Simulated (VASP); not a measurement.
# Si (P1) in VASP: single point with PBE

Aim: the single point of Si with PBE.

Program: VASP 6.6.1. These are calculated values, not measurements. Logs are shortened: lines on timing, memory, paths and dates and some standing lists are left out, and cuts for length are marked.

## (1) The cell of the first run

The typed cell holds 8 atoms: a = 5.739 Å, b = 5.695 Å, c = 5.648 Å, α = 109.04°, β = 109.70°, γ = 109.76°.

## (2) Single point, PBE

The input, INCAR:

```
ALGO     = Normal         # electronic algorithm
EDIFF    = 1E-6           # SCF threshold, eV
ENCUT    = 520            # plane-wave cutoff, eV
GGA      = PE             # functional
ISIF     = 2              # what is computed and relaxed
ISMEAR   = 0              # smearing method
LASPH    = T              # aspherical terms in the spheres
LCHARG   = F              # write CHGCAR
LREAL    = F              # projectors in reciprocal space
LWAVE    = F              # write WAVECAR
NBANDS   = 26             # bands
NELM     = 80             # most SCF steps
PREC     = Accurate       # precision mode
SIGMA    = 0.1            # smearing width, eV
```

The input, KPOINTS:

```
k-points
0
Gamma
  6 6 6
```

The input, POSCAR:

```
Si
1.0
   -3.3145534291      3.3174424834      3.3079489994
    3.3121721174     -3.2818781543      3.2700033586
    3.2713150982      3.2386398234     -3.2723846703
Si
8
Direct
    0.2389454639      0.2187589146      0.2164958931
    0.5069025699     -0.0124058209      0.3064195891
    0.3095785994      0.5166094557      0.0164945708
   -0.0128499564      0.3068280257      0.5044387684
    0.7935877858      0.8049552886      0.8029806793
    0.4749396864     -0.0271297002      0.6970234742
    0.6957610049      0.4803360192      0.0050812016
    0.0180230444      0.7049806773      0.5212406582
```

Potentials or basis: VASP PAW PBE potentials, release 64 (Si).

Launch:

```console
> cat potpaw_PBE.64/Si/POTCAR > POTCAR
> mpirun -np 1 vasp_std > vasp.out
```

OUTCAR:

```text
EDIFF = 1E-6
   ENCUT = 520
   GGA = PE
   ISIF = 2
   ISMEAR = 0
   LASPH = T
   LREAL = F
   NELM = 80
   PREC = Accurate

 ion  position               nearest neighbor table
   1  0.239  0.219  0.216-   3 2.33   2 2.37   5 2.42   4 2.55
   2  0.507  0.988  0.306-   3 2.23   6 2.30   4 2.32   1 2.37
   3  0.310  0.517  0.016-   2 2.23   7 2.31   1 2.33   4 2.42
   4  0.987  0.307  0.504-   8 2.18   2 2.32   3 2.42   1 2.55
   5  0.794  0.805  0.803-   6 2.33   8 2.41   1 2.42   7 2.48
   6  0.475  0.973  0.697-   8 2.18   2 2.30   5 2.33   7 2.40
   7  0.696  0.480  0.005-   3 2.31   6 2.40   8 2.43   5 2.48
   8  0.018  0.705  0.521-   6 2.18   4 2.18   5 2.41   7 2.43

  LATTYP: Found a triclinic cell.
 ALAT       =     9.2369727246
 B/A-ratio  =     0.6114450815
 C/A-ratio  =     1.0071675813
 COS(alpha) =     0.0002622613
 COS(beta)  =     0.5043318825
 COS(gamma) =     0.8126041684

  Lattice vectors:

 A1 = (  -0.0408570192,   6.5205179777,  -6.5423880289)
 A2 = (   3.2713150982,   3.2386398234,  -3.2723846703)
 A3 = (  -6.5811059039,   0.0076740018,  -6.5755710463)

Analysis of symmetry for initial positions (statically):
=====================================================================
 Subroutine PRICEL returns:
 Original cell was already a primitive cell.

 Routine SETGRP: Setting up the symmetry group for a
 triclinic supercell.

 Subroutine GETGRP returns: Found  1 space group operations
 (whereof  1 operations were pure point group operations)
 out of a pool of  2 trial point group operations.

The static configuration has the point symmetry C_1 .

Analysis of symmetry for dynamics (positions and initial velocities):
=====================================================================
 Subroutine PRICEL returns:
 Original cell was already a primitive cell.

 Routine SETGRP: Setting up the symmetry group for a
 triclinic supercell.

 Subroutine GETGRP returns: Found  1 space group operations
 (whereof  1 operations were pure point group operations)
 out of a pool of  2 trial point group operations.

The dynamic configuration has the point symmetry C_1 .

 Subroutine INISYM returns: Found  1 space group operations
 (whereof  1 operations are pure point group operations),
 and found     1 'primitive' translations

----------------------------------------------------------------------------------------

[... 104 lines left out ...]
   EDIFF  = 0.1E-05   stopping-criterion for ELM
   LREAL  =      F    real-space projection
   EDIFFG = 0.1E-04   stopping-criterion for IOM
   NSW    =      0    number of steps for IOM
   IBRION =     -1    ionic relax: 0-MD 1-quasi-New 2-CG
   NFREE  =      0    steps in history (QN), initial steepest desc. (CG)
   ISIF   =      2    stress and relaxation
   ISYM   =      2    0-nonsym 1-usesym 2-fastsym
   POTIM  = 0.5000    time-step for ionic-motion
   TEBEG  =    0.0;   TEEND  =   0.0 temperature during run
   PSTRESS=    0.0 pullay stress
   NELECT =      32.0000    total number of electrons
   NUPDOWN=      -1.0000    fix difference up-down
   EMIN   =  10.00;   EMAX   =-10.00  energy-range for DOS
   EFERMI =   0.00;   METHOD = LEGACY
   ISMEAR =     0;   SIGMA  =   0.10  broadening in eV -4-tet -1-fermi 0-gaus
   EFERMI_NEDOS =   21; number of points for ismear=-14 and -15
   IALGO  =     38    algorithm
   IMIX   =      4    mixing-type and parameters
     AMIX     =   0.40;   BMIX     =  1.00
     AMIX_MAG =   1.60;   BMIX_MAG =  1.00
  volume/ion in A,a.u.               =      17.74       119.74
  Fermi-wavevector in a.u.,A,eV,Ry     =   0.996357  1.882842 13.506875  0.992727
  Thomas-Fermi vector in A             =   2.128440
   LORBIT       =      0    0 simple, 1 ext, 2 COOP (PROOUT), +10 PAW based schemes
   GGA     = PE    functional components
   LHFCALC =     F    Hartree Fock is set to
   AEXX    =    0.0000 exact exchange contribution
   IVDW    =     0    specifies the selected vdW correction
   LEPSILON=     F    determine dielectric tensor
   LRPA    =     F    only Hartree local field effects (RPA)
 non-spin polarized calculation
 Gauss-broadening in eV      SIGMA  =   0.10
  energy-cutoff  :      520.00
  volume of cell :      141.95
 maximum number of plane-waves:      3849
 NGX is ok and might be reduce to    48
   NGX = 21   NGY = 21   NGZ = 21

 number of electron      32.0000000 magnetization

 Free energy of the ion-electron system (eV)
  ---------------------------------------------------
  ext. energy  EPLUGINS =         0.00000000
  ---------------------------------------------------
  free energy    TOTEN  =       -41.34200502 eV

  energy without entropy =      -41.33690823  energy(sigma->0) =      -41.33945662

 E-fermi :   7.4572     XC(G=0): -10.0789

 val. band max:        7.4526718719   @ k =   0.5000   0.0000   0.3333
 cond. band min:       7.4597665470   @ k =   0.3333   0.5000   0.5000
 fundamental gap:      0.0070946751
 Fermi energy:         7.4572451465

 k-point     1 :       0.0000    0.0000    0.0000
  band No.  band energies     occupation
      1      -5.5509      2.00000
      2      -1.2344      2.00000
      3      -0.8248      2.00000
      4      -0.6984      2.00000
      5      -0.3557      2.00000
      6       0.6315      2.00000
[... 685 lines left out ...]
     25      11.9034      0.00000
     26      12.3488      0.00000

 [... further k-points ...]
[... 5 lines left out ...]
  --------------------------------------------------------------------------------------
  -------------------------------------------------------------------------------------
  Total        3.7399589      4.5902042      6.3021375     -1.2620607     -0.3559833      1.8377479
  in kB       42.2131621     51.8099369     71.1326407    -14.2449620     -4.0180064     20.7427812
  external PRESSURE =      55.0519132 kB  Pullay stress =       0.0000000 kB

 VOLUME and BASIS-vectors are now :
 -----------------------------------------------------------------------------
  energy-cutoff  :      520.00
  volume of cell :      141.95
      direct lattice vectors                 reciprocal lattice vectors
    -3.314553429  3.317442483  3.307948999     0.001051121  0.151716828  0.151203101
     3.312172117 -3.281878154  3.270003359     0.151951355  0.000177180  0.152077043
     3.271315098  3.238639823 -3.272384670     0.152903325  0.153542740 -0.000774790

 POSITION                                       TOTAL-FORCE (eV/Angst)
 -----------------------------------------------------------------------------------
      0.64080      0.77590      0.79730         0.698027     -0.353648     -1.370097
      2.59332     -0.56716      3.90352         0.986089     -0.485302      0.639258
      0.73894     -0.61502      2.65941        -1.310806     -0.537363     -0.734964
     -0.60552      3.90154      2.61805        -1.465433      1.829269     -0.157785
      2.66256      2.59148      2.62969        -0.323366      1.085009     -0.168667
      3.92828      0.64015      2.47144         0.582443      1.187175      1.941177
     -0.69856      0.74820      3.85561         0.036756     -0.083523      0.836931
      3.98042     -0.56576      0.65921         0.796291     -2.641618     -0.985852
 -----------------------------------------------------------------------------------
    total drift:                                0.000013     -0.000035     -0.000032

  FREE ENERGIE OF THE ION-ELECTRON SYSTEM (eV)
  ---------------------------------------------------
  free  energy   TOTEN  =       -41.3420050181 eV

  energy  without entropy=      -41.3369082263  energy(sigma->0) =      -41.33945662
```

OSZICAR:

```text
N       E                     dE             d eps       ncg     rms          rms(c)
DAV:   1     0.617955158682E+02    0.61796E+02   -0.12236E+04  5824   0.103E+03
DAV:   2    -0.371205420284E+02   -0.98916E+02   -0.90972E+02  7128   0.147E+02
DAV:   3    -0.420284257050E+02   -0.49079E+01   -0.47815E+01  7828   0.294E+01
DAV:   4    -0.421036667093E+02   -0.75241E-01   -0.75012E-01  7272   0.451E+00
DAV:   5    -0.421049802546E+02   -0.13135E-02   -0.13125E-02  7632   0.554E-01    0.997E+00
DAV:   6    -0.415100068780E+02    0.59497E+00   -0.46682E-01  7134   0.308E+00    0.593E+00
DAV:   7    -0.413471330557E+02    0.16287E+00   -0.59389E-01  7230   0.322E+00    0.903E-01
DAV:   8    -0.413417372311E+02    0.53958E-02   -0.85463E-02  6810   0.144E+00    0.487E-01
DAV:   9    -0.413420661539E+02   -0.32892E-03   -0.40900E-03  7030   0.348E-01    0.184E-01
DAV:  10    -0.413419834700E+02    0.82684E-04   -0.66154E-04  7312   0.120E-01    0.750E-02
DAV:  11    -0.413420085825E+02   -0.25112E-04   -0.12202E-04  7314   0.555E-02    0.232E-02
DAV:  12    -0.413420060426E+02    0.25399E-05   -0.33082E-05  7022   0.276E-02    0.164E-02
DAV:  13    -0.413420048403E+02    0.12023E-05   -0.40241E-06  6516   0.104E-02    0.403E-03
DAV:  14    -0.413420050181E+02   -0.17775E-06   -0.21626E-07  3490   0.252E-03
   1 F= -.41342005E+02 E0= -.41339457E+02  d E =-.509679E-02
```

Wall time 8.4 min (1 thread of Intel Xeon 8259CL, shared host); peak memory 0.45 GiB.

Results:

- Free energy: -41.3420 eV
- Pressure: 5.5 GPa
- Largest force: 2.930 eV/Å
- Band gap on the k mesh: zero (bands 16 and 17 overlap by 0.20 eV)

Forces on the atoms (eV/Å):
```
Si   0.698 -0.354 -1.370
Si   0.986 -0.485  0.639
Si  -1.311 -0.537 -0.735
Si  -1.465  1.829 -0.158
Si  -0.323  1.085 -0.169
Si   0.582  1.187  1.941
Si   0.037 -0.084  0.837
Si   0.796 -2.642 -0.986
```

Caveat: semilocal functionals underestimate gaps, so a narrow gap can read as zero; forces of over 1 eV/Å act on the atoms, so gaps and moduli don't describe the material at rest.
